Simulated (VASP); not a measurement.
# TiSb2 (I4/mcm) in VASP: further runs, part 2 of 2

VASP 6.6.1. Earlier steps stand in the parts before.

## 3. Single point, PBEsol

This run uses another cell than the first one, of 17.66 Å³/atom.

File INCAR:

```
SYSTEM = TiSb2
PREC     = Accurate       ! precision mode
ENCUT    = 520            ! plane-wave cutoff, eV
EDIFF    = 1E-6           ! SCF threshold, eV
ISMEAR   = 0              ! smearing method
SIGMA    = 0.1            ! smearing width, eV
LREAL    = .FALSE.        ! projectors in reciprocal space
LASPH    = .TRUE.         ! aspherical terms in the spheres
NELM     = 60             ! most SCF steps
ALGO     = Normal         ! electronic algorithm
ISIF     = 2              ! what is computed and relaxed
LWAVE    = .FALSE.        ! write WAVECAR
LCHARG   = .TRUE.         ! write CHGCAR
GGA      = PS             ! functional
LELF     = .TRUE.         ! ELF
LVHAR    = .TRUE.       
NBANDS   = 31             ! bands
```

File KPOINTS:

```
regular mesh
0
G
  10 10 10
  0 0 0
```

File POSCAR:

```
TiSb2
1.0
   -3.1513581862      3.1513581862      2.6667234569
    3.1513581862     -3.1513581862      2.6667234569
    3.1513581862      3.1513581862     -2.6667234569
Ti Sb
2 4
Direct
    0.2500000000      0.2500000000      0.0000000000
    0.7500000000      0.7500000000      0.0000000000
    0.6538483923      0.1538483923      0.8076967846
    0.1538483923      0.3461516077      0.5000000000
    0.3461516077      0.8461516077      0.1923032154
    0.8461516077      0.6538483923      0.5000000000
```

Potentials or basis: VASP PAW PBE potentials, release 64 (Ti_sv, Sb).

Launch:

```sh
cat potpaw_PBE.64/Ti_sv/POTCAR potpaw_PBE.64/Sb/POTCAR > POTCAR
mpirun -np 1 vasp_std > vasp.out
```

OUTCAR:

```text
SYSTEM = TiSb2
   PREC = Accurate
   ENCUT = 520
   EDIFF = 1E-6
   ISMEAR = 0
   LREAL = .FALSE.
   LASPH = .TRUE.
   NELM = 60
   ISIF = 2
   GGA = PS

 ion  position               nearest neighbor table
   1  0.250  0.250  0.000-   2 2.67   2 2.67   5 2.73   3 2.73   4 2.73   4 2.73   6 2.73   6 2.73
                             3 2.73   5 2.73
   2  0.750  0.750  0.000-   1 2.67   1 2.67   5 2.73   3 2.73   6 2.73   6 2.73   4 2.73   4 2.73
                             5 2.73   3 2.73
   3  0.654  0.154  0.808-   1 2.73   2 2.73   1 2.73   2 2.73   5 2.74   5 3.17   5 3.17   6 3.30
                             4 3.30   4 3.30   6 3.30   6 3.38   4 3.38   4 3.38   6 3.38
   4  0.154  0.346  0.500-   1 2.73   1 2.73   2 2.73   2 2.73   6 2.74   6 3.17   6 3.17   3 3.30
                             5 3.30   3 3.30   5 3.30   5 3.38   5 3.38   3 3.38   3 3.38
   5  0.346  0.846  0.192-   1 2.73   2 2.73   1 2.73   2 2.73   3 2.74   3 3.17   3 3.17   4 3.30
                             6 3.30   6 3.30   4 3.30   4 3.38   6 3.38   6 3.38   4 3.38
   6  0.846  0.654  0.500-   2 2.73   2 2.73   1 2.73   1 2.73   4 2.74   4 3.17   4 3.17   3 3.30
                             5 3.30   3 3.30   5 3.30   5 3.38   5 3.38   3 3.38   3 3.38

  LATTYP: Found a body centered tetragonal cell.
 ALAT       =     6.3027163724
 C/A-ratio  =     0.8462140129

  Lattice vectors:

 A1 = (  -3.1513581862,   3.1513581862,   2.6667234569)
 A2 = (   3.1513581862,  -3.1513581862,   2.6667234569)
 A3 = (   3.1513581862,   3.1513581862,  -2.6667234569)

Analysis of symmetry for initial positions (statically):
=====================================================================
 Subroutine PRICEL returns:
 Original cell was already a primitive cell.

 Routine SETGRP: Setting up the symmetry group for a
 body centered tetragonal supercell.

 Subroutine GETGRP returns: Found 16 space group operations
 (whereof  8 operations were pure point group operations)
 out of a pool of 16 trial point group operations.

The static configuration has the point symmetry C_4h.
 The point group associated with its full space group is D_4h.

Analysis of symmetry for dynamics (positions and initial velocities):
[... 144 lines left out ...]
   LORBIT       =      0    0 simple, 1 ext, 2 COOP (PROOUT), +10 PAW based schemes
   GGA     = PS    functional components
   LHFCALC =     F    Hartree Fock is set to
   AEXX    =    0.0000 exact exchange contribution
   IVDW    =     0    specifies the selected vdW correction
   LEPSILON=     F    determine dielectric tensor
   LRPA    =     F    only Hartree local field effects (RPA)
 non-spin polarized calculation
 Gauss-broadening in eV      SIGMA  =   0.10
  energy-cutoff  :      520.00
  volume of cell :      105.93
 maximum number of plane-waves:      2882
   NGX = 19   NGY = 19   NGZ = 19

 number of electron      44.0000000 magnetization

 Free energy of the ion-electron system (eV)
  ---------------------------------------------------
  ext. energy  EPLUGINS =         0.00000000
  ---------------------------------------------------
  free energy    TOTEN  =       -36.39762181 eV

  energy without entropy =      -36.39314692  energy(sigma->0) =      -36.39538437

 E-fermi :  12.4563     XC(G=0): -12.0050

 val. band max:       12.4212539194   @ k =  -0.3000  -0.3000   0.1000
 cond. band min:      12.4726354376   @ k =   0.3000   0.3000   0.2000
 fundamental gap:      0.0513815182
 Fermi energy:        12.4563282309

 k-point     1 :       0.0000    0.0000    0.0000
  band No.  band energies     occupation
      1     -43.8453      2.00000
      2     -43.7287      2.00000
      3     -20.6085      2.00000
      4     -20.3550      2.00000
      5     -20.3550      2.00000
      6     -20.2482      2.00000
[... 805 lines left out ...]
     30      15.9086      0.00000
     31      16.4522      0.00000

 [... further k-points ...]

------------------------ aborting loop because EDIFF is reached ----------------------------------------

  FORCE on cell =-STRESS in cart. coord.  units (eV):
  Direction    XX          YY          ZZ          XY          YZ          ZX
  --------------------------------------------------------------------------------------
  -------------------------------------------------------------------------------------
  Total       16.7298362     16.7298362     16.6165133      0.0000000      0.0000000     -0.0000000
  in kB      253.0281053    253.0281053    251.3141673      0.0000000      0.0000000     -0.0000000
  external PRESSURE =     252.4567927 kB  Pullay stress =       0.0000000 kB

 VOLUME and BASIS-vectors are now :
 -----------------------------------------------------------------------------
  energy-cutoff  :      520.00
  volume of cell :      105.93
      direct lattice vectors                 reciprocal lattice vectors
    -3.151358186  3.151358186  2.666723457     0.000000000  0.158661749  0.187496007
     3.151358186 -3.151358186  2.666723457     0.158661749  0.000000000  0.187496007
     3.151358186  3.151358186 -2.666723457     0.158661749  0.158661749  0.000000000

 POSITION                                       TOTAL-FORCE (eV/Angst)
 -----------------------------------------------------------------------------------
      0.00000      0.00000      1.33336         0.000000     -0.000000     -0.000000
      0.00000      0.00000      4.00009         0.000000     -0.000000     -0.000000
      0.96966      4.12102      0.00000         0.034326      0.034326     -0.000000
      2.18170      0.96966      0.00000        -0.034326      0.034326     -0.000000
      2.18170     -0.96966      2.66672        -0.034326     -0.034326      0.000000
      0.96966      2.18170      2.66672         0.034326     -0.034326     -0.000000
 -----------------------------------------------------------------------------------
    total drift:                               -0.000000     -0.000000      0.000000

  FREE ENERGIE OF THE ION-ELECTRON SYSTEM (eV)
  ---------------------------------------------------
  free  energy   TOTEN  =       -36.3976218077 eV

  energy  without entropy=      -36.3931469223  energy(sigma->0) =      -36.39538437
```

OSZICAR:

```text
N       E                     dE             d eps       ncg     rms          rms(c)
DAV:   1     0.456127362641E+03    0.45613E+03   -0.19325E+04  6340   0.142E+03
DAV:   2     0.137900470308E+02   -0.44234E+03   -0.42750E+03  6892   0.414E+02
DAV:   3    -0.334734704084E+02   -0.47264E+02   -0.46159E+02 10278   0.120E+02
DAV:   4    -0.378955958123E+02   -0.44221E+01   -0.43937E+01  9813   0.318E+01
DAV:   5    -0.381112898532E+02   -0.21569E+00   -0.21566E+00  8628   0.590E+00    0.183E+01
DAV:   6    -0.369229694195E+02    0.11883E+01   -0.10003E+01  9105   0.249E+01    0.707E+00
DAV:   7    -0.365284523822E+02    0.39452E+00   -0.32582E+00  8624   0.126E+01    0.607E+00
DAV:   8    -0.363952907198E+02    0.13316E+00   -0.62045E-01  8324   0.637E+00    0.688E-01
DAV:   9    -0.363974005409E+02   -0.21098E-02   -0.48847E-02  9326   0.132E+00    0.468E-01
DAV:  10    -0.363976394765E+02   -0.23894E-03   -0.49545E-03  8639   0.581E-01    0.963E-02
DAV:  11    -0.363976223424E+02    0.17134E-04   -0.31013E-04  9151   0.119E-01    0.651E-02
DAV:  12    -0.363976218197E+02    0.52270E-06   -0.87222E-05  8103   0.659E-02    0.879E-03
DAV:  13    -0.363976218077E+02    0.12014E-07   -0.24369E-06  7044   0.119E-02
   1 F= -.36397622E+02 E0= -.36395384E+02  d E =-.447489E-02
```

Wall time 2.3 min (1 thread of Intel Xeon 6975P-C (Granite Rapids), shared host); peak memory 0.43 GiB.

Results:

* Free energy: -36.3976 eV
* Pressure: 25.2 GPa
* Largest force: 0.049 eV/Å
* Band gap on the k mesh: zero (bands 22 and 23 overlap by 0.94 eV)

Forces in eV/Å, atoms in the order of the input:
```
Ti   0.000  0.000  0.000
Ti   0.000  0.000  0.000
Sb   0.034  0.034  0.000
Sb  -0.034  0.034  0.000
Sb  -0.034 -0.034  0.000
Sb   0.034 -0.034  0.000
```

Stress tensor (GPa, compression positive):
```
25.30  0.00  0.00
 0.00 25.30  0.00
 0.00  0.00 25.13
```

Caveat: the cell stands under pressure; the PAW data sets were made with another functional, which shifts forces and pressure a little; spin-orbit coupling is left out, which moves the levels of the heavy elements.

## 4. Relaxation of cell and atoms, PBEsol, target pressure 12 GPa, at which the enthalpy is minimised

This run uses another cell than the first one, of 18.96 Å³/atom.

File INCAR:

```
  PREC = Accurate
  ENCUT = 600
  EDIFF = 1E-7
  ISMEAR = 0
  SIGMA = 0.1
  LREAL = F
  LASPH = T
  NELM = 60
  ALGO = Normal
  ISIF = 3
  LWAVE = F
  LCHARG = F
  GGA = PS
  IBRION = 2
  NSW = 70
  EDIFFG = -0.008
  PSTRESS = 120.0
```

File KPOINTS:

```
regular mesh
0
Gamma
  8 8 8
```

File POSCAR:

```
TiSb2
1.0
   -3.2125495902      3.2125495902      2.7554512628
    3.2125495902     -3.2125495902      2.7554512628
    3.2125495902      3.2125495902     -2.7554512628
Ti Sb
2 4
Direct
    0.2500000000      0.2500000000      0.0000000000
    0.7500000000      0.7500000000      0.0000000000
    0.6531474833      0.1531474833      0.8062949666
    0.1531474833      0.3468525167      0.5000000000
    0.3468525167      0.8468525167      0.1937050334
    0.8468525167      0.6531474833      0.5000000000
```

Launch:

```sh
cat potpaw_PBE.64/Ti_sv/POTCAR potpaw_PBE.64/Sb/POTCAR > POTCAR
mpirun -np 1 vasp_std > vasp.out
```

Run time: 5.8 min. Hardware: 1 thread of Intel Xeon 6975P-C (Granite Rapids), shared host; peak memory 0.4 GiB.

It converged, with:

- Free energy: -37.3379 eV
- Relaxed volume: 19.04 Å³/atom
- Relaxed cell: a = 5.323 Å, b = 5.323 Å, c = 5.323 Å, α = 105.42°, β = 105.42°, γ = 117.92°
- Space group after relaxing (to 0.1 Å): I4/mcm (No. 140)
- Energy change on relaxing (the run minimises the enthalpy): -6.5 meV/atom
- Ionic steps: 5
- Pressure after relaxing: 12.0 GPa
- Largest force after relaxing: 0.007 eV/Å
- Band gap on the k mesh: zero (bands 22 and 23 overlap by 0.67 eV)

Forces in eV/Å, atoms in the order of the input:
```
Ti   0.000  0.000  0.000
Ti   0.000  0.000  0.000
Sb  -0.005 -0.005  0.000
Sb   0.005 -0.005  0.000
Sb   0.005  0.005  0.000
Sb  -0.005  0.005  0.000
```

Step by step:
```csv
step,energy change (eV),largest force (eV/Å),pressure (GPa),volume (Å³)
1,0.0000,0.1041,12.76,113.75
2,-0.1109,0.0146,10.70,115.23
3,-0.0597,0.0412,11.69,114.50
4,-0.0379,0.0095,12.03,114.20
5,-0.0390,0.0072,12.02,114.21
```

Final structure:
```
Ti Sb
1.0
    -3.22528    3.22528    2.74482
     3.22528   -3.22528    2.74482
     3.22528    3.22528   -2.74482
Ti Sb
2 4
Direct
  0.25000 0.25000 0.00000
  0.75000 0.75000 0.00000
  0.65371 0.15371 0.80741
  0.15371 0.34629 0.50000
  0.34629 0.84629 0.19259
  0.84629 0.65371 0.50000
```

Levels at points of the mesh, in eV from the Fermi level:
```csv
k point,band 20,band 21,band 22,band 23,band 24,band 25
"(0.00, 0.00, 0.00)",-2.50,-2.01,-1.11,0.39,0.85,1.72
"(0.50, 0.00, 0.00)",-1.38,-0.64,-0.64,0.53,0.53,1.08
"(0.50, 0.50, 0.00)",-2.04,-0.95,-0.83,0.49,0.72,1.30
"(0.50, 0.50, 0.50)",-0.67,-0.53,0.63,0.63,0.68,0.81
```

Caveat: the cell is relaxed towards a set pressure, so the run minimises the enthalpy, not the energy; the PAW data sets were made with another functional, which shifts forces and pressure a little; spin-orbit coupling is left out, which moves the levels of the heavy elements.

## 5. Summary

```csv
task,cell,k mesh,cutoff (eV),gap on the mesh (eV),pressure (GPa),largest force (eV/Å)
relaxation of shape and atoms at fixed volume,"relaxed from a = 5.599 Å, angles 105.8, 105.8, 117.1°, 6 atoms",8 × 8 × 8,600,none,-5.0,-
single point,"a = 5.194 Å, angles 105.3, 105.3, 118.2°, 6 atoms",10 × 10 × 10,520,none,25.2,0.05
relaxation of cell and atoms,"relaxed to 12 GPa from a = 5.314 Å, angles 105.6, 105.6, 117.5°, 6 atoms",8 × 8 × 8,600,none,12.0,0.01
```

Alike in all rows: level PBEsol; potentials or basis VASP PAW PBE potentials, release 64 (Ti_sv, Sb); no spin polarisation; smearing gaussian 0.1 eV.

Caveats: the PAW data sets were made with another functional, which shifts forces and pressure a little; spin-orbit coupling is left out, which moves the levels of the heavy elements; the cell stands under pressure (at least some runs); the cell is relaxed towards a set pressure, so the run minimises the enthalpy, not the energy (at least some runs).

Total energies depend on the potentials used, so only differences within one code and one set of settings carry meaning.
